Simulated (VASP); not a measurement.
# Ba8Zn3Bi8 (a cell with a defect) in VASP: notebook

Runs on Ba8Zn3Bi8 (a cell with a defect). Level: PBE. Tasks: single point.

Program: VASP 6.6.1. These are calculated values, not measurements. Logs are shortened: lines on timing, memory, paths and dates and some standing lists are left out, and cuts for length are marked.

### Step 1. The structure

The cell holds a defect, 19 atoms: a = 14.165 Å, b = 8.773 Å, c = 8.773 Å, α = 70.70°, β = 113.81°, γ = 66.19°.

### Step 2. Single point, PBE

Input file INCAR:

```
SYSTEM = Ba8Zn3Bi8
PREC     = Accurate       ! precision mode
ENCUT    = 520            ! plane-wave cutoff, eV
EDIFF    = 1E-7           ! SCF threshold, eV
ISMEAR   = 0              ! smearing method
SIGMA    = 0.1            ! smearing width, eV
LREAL    = Auto         
LASPH    = .TRUE.         ! aspherical terms in the spheres
NELM     = 100            ! most SCF steps
ALGO     = Normal         ! electronic algorithm
ISIF     = 2              ! what is computed and relaxed
LWAVE    = .FALSE.        ! write WAVECAR
LCHARG   = .FALSE.        ! write CHGCAR
GGA      = PE             ! functional
NBANDS   = 133            ! bands
```

Input file KPOINTS:

```
Automatic mesh
0
G
  2 2 2
  0 0 0
```

Input file POSCAR:

```
Ba8Zn3Bi8
1.0
    0.0000000000      0.0000000000     14.1645600000
    7.1557110000     -3.6365500000      3.5411400000
    7.1557110000      3.6365500000     -3.5411400000
Ba Bi Zn
8 8 3
Direct
    0.1481929915      0.0661121512      0.6546928114
    0.3701671062      0.9069776847      0.3542034894
    0.1017492043      0.6553749995      0.0653979608
    0.3963333116      0.3419630806      0.9324779917
    0.6467022718      0.0967285666      0.6485037381
    0.8536324329      0.9331560415      0.3412598761
    0.6032490298      0.6491939257      0.0960435497
    0.8797867663      0.3549024991      0.9062866406
    0.1419042968      0.8271846457      0.3921995637
    0.3588954431      0.1724559240      0.5995700844
    0.1080593385      0.3928949691      0.8264765231
    0.3858199702      0.6010068720      0.1685981330
    0.6507017088      0.8338809487      0.4077264891
    0.8641249233      0.1692797598      0.6003003700
    0.5992654085      0.4084098808      0.8331784114
    0.8910691895      0.6002314930      0.1717858509
    0.1249830881      0.4982889038      0.4975714656
    0.3761268808      0.5013762240      0.4999427225
    0.8738286537      0.5006283504      0.5007185458
```

Potentials or basis: VASP PAW PBE potentials, release 64 (Ba_sv, Bi_d, Zn).

Run with:

```
$ cat potpaw_PBE.64/Ba_sv/POTCAR potpaw_PBE.64/Bi_d/POTCAR potpaw_PBE.64/Zn/POTCAR > POTCAR
$ mpirun -np 1 vasp_std > vasp.out
```

OUTCAR:

```text
SYSTEM = Ba8Zn3Bi8
   PREC = Accurate
   ENCUT = 520
   EDIFF = 1E-7
   ISMEAR = 0
   LREAL = Auto
   LASPH = .TRUE.
   NELM = 100
   ISIF = 2
   GGA = PE

 ion  position               nearest neighbor table
   1  0.148  0.066  0.655-  17 3.40  19 3.44  14 3.53  12 3.58   9 3.59  11 3.61  10 3.62  16 3.72
                             7 4.62   3 4.65
   2  0.370  0.907  0.354-  18 3.31  12 3.55  13 3.56  15 3.56  10 3.66   9 3.69  11 3.70   4 4.62

   3  0.102  0.655  0.065-  17 3.40  18 3.44  12 3.53  14 3.58  11 3.59   9 3.61  16 3.62  10 3.72
                             5 4.62   1 4.65
   4  0.396  0.342  0.932-  17 3.41  18 3.42  15 3.52  12 3.54  13 3.59  11 3.60  10 3.64   9 3.75
                             2 4.62   6 4.66
   5  0.647  0.097  0.649-  18 3.30  14 3.54  15 3.59  12 3.59  13 3.60  10 3.67  16 3.72   3 4.62

   6  0.854  0.933  0.341-  17 3.41  19 3.42  13 3.52  14 3.54  15 3.59   9 3.60  16 3.64  11 3.75
                             8 4.62   4 4.66
   7  0.603  0.649  0.096-  19 3.30  12 3.54  13 3.59  14 3.59  15 3.60  16 3.67  10 3.72   1 4.62

   8  0.880  0.355  0.906-  19 3.31  14 3.55  15 3.56  13 3.56  16 3.66  11 3.69   9 3.70   6 4.62

   9  0.142  0.827  0.392-  18 2.85  17 2.87   1 3.59   6 3.60   3 3.61   2 3.69   8 3.70   4 3.75

  10  0.359  0.172  0.600-  17 2.87  18 2.87   1 3.62   4 3.64   2 3.66   5 3.67   7 3.72   3 3.72

  11  0.108  0.393  0.826-  19 2.85  17 2.87   3 3.59   4 3.60   1 3.61   8 3.69   2 3.70   6 3.75

  12  0.386  0.601  0.169-  18 2.82   3 3.53   7 3.54   4 3.54   2 3.55   1 3.58   5 3.59
  13  0.651  0.834  0.408-  19 2.84   6 3.52   2 3.56   8 3.56   4 3.59   7 3.59   5 3.60
  14  0.864  0.169  0.600-  19 2.82   1 3.53   5 3.54   6 3.54   8 3.55   3 3.58   7 3.59
  15  0.599  0.408  0.833-  18 2.84   4 3.52   8 3.56   2 3.56   6 3.59   5 3.59   7 3.60
  16  0.891  0.600  0.172-  17 2.87  19 2.87   3 3.62   6 3.64   8 3.66   7 3.67   5 3.72   1 3.72

  17  0.125  0.498  0.498-   9 2.87  11 2.87  10 2.87  16 2.87   3 3.40   1 3.40   6 3.41   4 3.41

  18  0.376  0.501  0.500-  12 2.82  15 2.84   9 2.85  10 2.87   5 3.30   2 3.31   4 3.42   3 3.44

  19  0.874  0.501  0.501-  14 2.82  13 2.84  11 2.85  16 2.87   7 3.30   8 3.31   6 3.42   1 3.44

  LATTYP: Found a base centered monoclinic cell.
 ALAT       =    10.1516832894
 B/A-ratio  =     1.4097585191
 C/A-ratio  =     1.0000000000
 COS(beta)  =    -0.0265804583

  Lattice vectors:

 A1 = (  -7.1557110000,  -3.6365500000,   3.5411400000)
 A2 = (   7.1557110000,  -3.6365500000,   3.5411400000)
 A3 = (   0.0000000000,   7.2731000000,   7.0822800000)

Analysis of symmetry for initial positions (statically):
=====================================================================
 Subroutine PRICEL returns:
 Original cell was already a primitive cell.

 Routine SETGRP: Setting up the symmetry group for a
 base centered monoclinic supercell.

 Subroutine GETGRP returns: Found  1 space group operations
 (whereof  1 operations were pure point group operations)
 out of a pool of  4 trial point group operations.

The static configuration has the point symmetry C_1 .

Analysis of symmetry for dynamics (positions and initial velocities):
=====================================================================
 Subroutine PRICEL returns:
 Original cell was already a primitive cell.

 Routine SETGRP: Setting up the symmetry group for a
 base centered monoclinic supercell.

 Subroutine GETGRP returns: Found  1 space group operations
 (whereof  1 operations were pure point group operations)
 out of a pool of  4 trial point group operations.

The dynamic configuration has the point symmetry C_1 .

 Subroutine INISYM returns: Found  1 space group operations
 (whereof  1 operations are pure point group operations),
 and found     1 'primitive' translations

----------------------------------------------------------------------------------------

                                     Primitive cell

  volume of cell :     737.1832

  direct lattice vectors                    reciprocal lattice vectors
     0.000000000  0.000000000 14.164560000     0.000000000  0.068746477  0.070598734
     7.155711000 -3.636550000  3.541140000     0.069874258 -0.137492953  0.000000000
     7.155711000  3.636550000 -3.541140000     0.069874258  0.137492953  0.000000000

  length of vectors
    14.164560000  8.773161820  8.773161820     0.098540648  0.154229453  0.154229453

  position of ions in fractional coordinates (direct lattice)
     0.148192991  0.066112151  0.654692811
     0.370167106  0.906977685  0.354203489
     0.101749204  0.655374999  0.065397961
     0.396333312  0.341963081  0.932477992
     0.646702272  0.096728567  0.648503738
     0.853632433  0.933156041  0.341259876
[... 11 lines left out ...]
     0.376126881  0.501376224  0.499942723
     0.873828654  0.500628350  0.500718546

  ion indices of the primitive-cell ions
   primitive index   ion index
                 1           1
                 2           2
                 3           3
                 4           4
                 5           5
                 6           6
[... 11 lines left out ...]
                18          18
                19          19

----------------------------------------------------------------------------------------

 KPOINTS: Automatic mesh

Automatic generation of k-mesh.
 Grid dimensions read from file:
 generate k-points for:    2    2    2

 Generating k-lattice:

  Cartesian coordinates                     Fractional coordinates (reciprocal lattice)
     0.000000000  0.034373238  0.035299367     0.500000000  0.000000000  0.000000000
     0.034937129 -0.068746477  0.000000000     0.000000000  0.500000000  0.000000000
     0.034937129  0.068746477  0.000000000     0.000000000  0.000000000  0.500000000

  Length of vectors
     0.049270324  0.077114727  0.077114727

  Shift w.r.t. Gamma in fractional coordinates (k-lattice)
     0.000000000  0.000000000  0.000000000

 Subroutine IBZKPT returns following result:
 ===========================================

 Found      8 irreducible k-points:

 Following reciprocal coordinates:
            Coordinates               Weight
  0.000000  0.000000  0.000000      1.000000
  0.500000 -0.000000  0.000000      1.000000
  0.000000  0.500000  0.000000      1.000000
  0.000000  0.000000  0.500000      1.000000
  0.500000  0.500000  0.000000      1.000000
  0.500000 -0.000000  0.500000      1.000000
  0.000000  0.500000  0.500000      1.000000
  0.500000  0.500000  0.500000      1.000000
   k-points           NKPTS =      8   k-points in BZ     NKDIM =      8   number of bands    NBANDS=    133
   number of dos      NEDOS =    301   number of ions     NIONS =     19
   total plane-waves  NPLWV = 529200
   dimension x,y,z NGX =   108 NGY =   70 NGZ =   70
   dimension x,y,z NGXF=   216 NGYF=  140 NGZF=  140
   ions per type =               8   8   3
   NGX,Y,Z   is equivalent  to a cutoff of  12.68, 13.26, 13.26 a.u.
   NGXF,Y,Z  is equivalent  to a cutoff of  25.35, 26.53, 26.53 a.u.
 SYSTEM =  Ba8Zn3Bi8
   PREC   = accura    normal or accurate (medium, high low for compatibility)
   ISTART =      0    job   : 0-new  1-cont  2-samecut
   ICHARG =      2    charge: 1-file 2-atom 10-const
   ISPIN  =      1    spin polarized calculation?
   LNONCOLLINEAR =      F non collinear calculations
   LSORBIT =      F    spin-orbit coupling
   LASPH  =      T    aspherical Exc in radial PAW
   ENCUT  =  520.0 eV  38.22 Ry    6.18 a.u.  26.34 16.31 16.31*2*pi/ulx,y,z
   NELM   =    100;   NELMIN=  2; NELMDL= -5     # of ELM steps
   EDIFF  = 0.1E-06   stopping-criterion for ELM
   LREAL  =      T    real-space projection
   EDIFFG = 0.1E-05   stopping-criterion for IOM
   NSW    =      0    number of steps for IOM
   IBRION =     -1    ionic relax: 0-MD 1-quasi-New 2-CG
   NFREE  =      0    steps in history (QN), initial steepest desc. (CG)
   ISIF   =      2    stress and relaxation
   ISYM   =      2    0-nonsym 1-usesym 2-fastsym
   POTIM  = 0.5000    time-step for ionic-motion
   TEBEG  =    0.0;   TEEND  =   0.0 temperature during run
   PSTRESS=    0.0 pullay stress
   NELECT =     236.0000    total number of electrons
   NUPDOWN=      -1.0000    fix difference up-down
   EMIN   =  10.00;   EMAX   =-10.00  energy-range for DOS
   EFERMI =   0.00;   METHOD = LEGACY
   ISMEAR =     0;   SIGMA  =   0.10  broadening in eV -4-tet -1-fermi 0-gaus
   EFERMI_NEDOS =   21; number of points for ismear=-14 and -15
   IALGO  =     38    algorithm
   IMIX   =      4    mixing-type and parameters
     AMIX     =   0.40;   BMIX     =  1.00
     AMIX_MAG =   1.60;   BMIX_MAG =  1.00
  volume/ion in A,a.u.               =      38.80       261.83
  Fermi-wavevector in a.u.,A,eV,Ry     =   1.119920  2.116342 17.064711  1.254221
  Thomas-Fermi vector in A             =   2.256563
   LORBIT       =      0    0 simple, 1 ext, 2 COOP (PROOUT), +10 PAW based schemes
   GGA     = PE    functional components
   LHFCALC =     F    Hartree Fock is set to
   AEXX    =    0.0000 exact exchange contribution
   IVDW    =     0    specifies the selected vdW correction
   LEPSILON=     F    determine dielectric tensor
   LRPA    =     F    only Hartree local field effects (RPA)
 non-spin polarized calculation
 Gauss-broadening in eV      SIGMA  =   0.10
  energy-cutoff  :      520.00
  volume of cell :      737.18
 maximum number of plane-waves:     19880
 NGX is ok and might be reduce to   108
   NGX = 53   NGY = 33   NGZ = 33

 number of electron     235.9999996 magnetization

 Free energy of the ion-electron system (eV)
  ---------------------------------------------------
  ext. energy  EPLUGINS =         0.00000000
  ---------------------------------------------------
  free energy    TOTEN  =       -63.90885306 eV

  energy without entropy =      -63.88296124  energy(sigma->0) =      -63.89590715

 E-fermi :   3.1883     XC(G=0):  -8.7264

 val. band max:        3.1463874807   @ k =   0.5000  -0.0000   0.0000
 cond. band min:       3.2407212707   @ k =   0.0000   0.5000   0.0000
 fundamental gap:      0.0943337900
 Fermi energy:         3.1882983476

 k-point     1 :       0.0000    0.0000    0.0000
  band No.  band energies     occupation
      1     -24.5993      2.00000
      2     -24.5964      2.00000
      3     -24.5360      2.00000
      4     -24.5324      2.00000
      5     -24.5243      2.00000
      6     -24.5196      2.00000
[... 122 lines left out ...]
    129       5.6788      0.00000
    130       5.8323      0.00000

 k-point     2 :       0.5000   -0.0000    0.0000
  band No.  band energies     occupation
      1     -24.5982      2.00000
      2     -24.5975      2.00000
      3     -24.5354      2.00000
      4     -24.5326      2.00000
      5     -24.5246      2.00000
      6     -24.5197      2.00000
[... 920 lines left out ...]
    129       5.9095      0.00000
    130       6.1531      0.00000
 [bands above 130 left out]

------------------------ aborting loop because EDIFF is reached ----------------------------------------

  FORCE on cell =-STRESS in cart. coord.  units (eV):
  Direction    XX          YY          ZZ          XY          YZ          ZX
  --------------------------------------------------------------------------------------
  -------------------------------------------------------------------------------------
  Total        6.5963919      4.8744469      4.8708640      0.0011250      0.0520941     -0.0066662
  in kB       14.3364490     10.5940127     10.5862257      0.0024450      0.1132202     -0.0144882
  external PRESSURE =      11.8388958 kB  Pullay stress =       0.0000000 kB

 VOLUME and BASIS-vectors are now :
 -----------------------------------------------------------------------------
  energy-cutoff  :      520.00
  volume of cell :      737.18
      direct lattice vectors                 reciprocal lattice vectors
     0.000000000  0.000000000 14.164560000     0.000000000  0.068746477  0.070598734
     7.155711000 -3.636550000  3.541140000     0.069874258 -0.137492953  0.000000000
     7.155711000  3.636550000 -3.541140000     0.069874258  0.137492953  0.000000000

 POSITION                                       TOTAL-FORCE (eV/Angst)
 -----------------------------------------------------------------------------------
      5.15787      2.14040      0.01484        -0.030129      0.017176      0.004826
      9.02465     -2.01019      7.20070         0.022369     -0.018490      0.008729
      5.15764     -2.14548      3.53042        -0.029726     -0.017682     -0.003374
      9.11953      2.14744      3.52279         0.022167      0.015475     -0.008363
      5.33267      2.00656      7.20634        -0.014863      0.019256      0.005177
      9.11935     -2.15246     14.18732         0.022282     -0.015043      0.007645
[... 11 lines left out ...]
      7.16515     -0.00521      5.33275        -0.000127     -0.000715     -0.008446
      7.16535      0.00033     12.37708        -0.000707      0.001223      0.008383
 -----------------------------------------------------------------------------------
    total drift:                               -0.010243     -0.005670     -0.000187

  FREE ENERGIE OF THE ION-ELECTRON SYSTEM (eV)
  ---------------------------------------------------
  free  energy   TOTEN  =       -63.9088530554 eV

  energy  without entropy=      -63.8829612365  energy(sigma->0) =      -63.89590715
```

Run time: 30 min. Hardware: 1 thread of AMD EPYC 9R45 (Zen 5), shared host; peak memory 1.3 GiB.

What came out:

```yaml
Free_energy: -63.9089 eV
Pressure: 1.2 GPa
Largest_force: 0.035 eV/Å
Band_gap_on_the_k_mesh: none (metal or under the smearing width)
```

Forces in eV/Å, atoms in the order of the input:
```
Ba  -0.030  0.017  0.005
Ba   0.022 -0.018  0.009
Ba  -0.030 -0.018 -0.003
Ba   0.022  0.015 -0.008
Ba  -0.015  0.019  0.005
Ba   0.022 -0.015  0.008
Ba  -0.015 -0.018 -0.004
Ba   0.022  0.019 -0.009
Bi   0.014 -0.006  0.008
Bi  -0.013  0.018  0.002
Bi   0.017  0.009 -0.010
Bi  -0.009 -0.015  0.003
Bi   0.005 -0.015 -0.004
Bi  -0.011  0.011  0.000
Bi   0.010  0.015  0.001
Bi  -0.018 -0.019 -0.002
Zn   0.007  0.000  0.000
Zn   0.000 -0.001 -0.008
Zn  -0.001  0.001  0.008
```

Caveat: the k mesh is coarse (spacing up to 0.48 Å⁻¹), so the values aren't converged; spin-orbit coupling is left out, which moves the levels of the heavy elements.

[end of part 1 of 2]
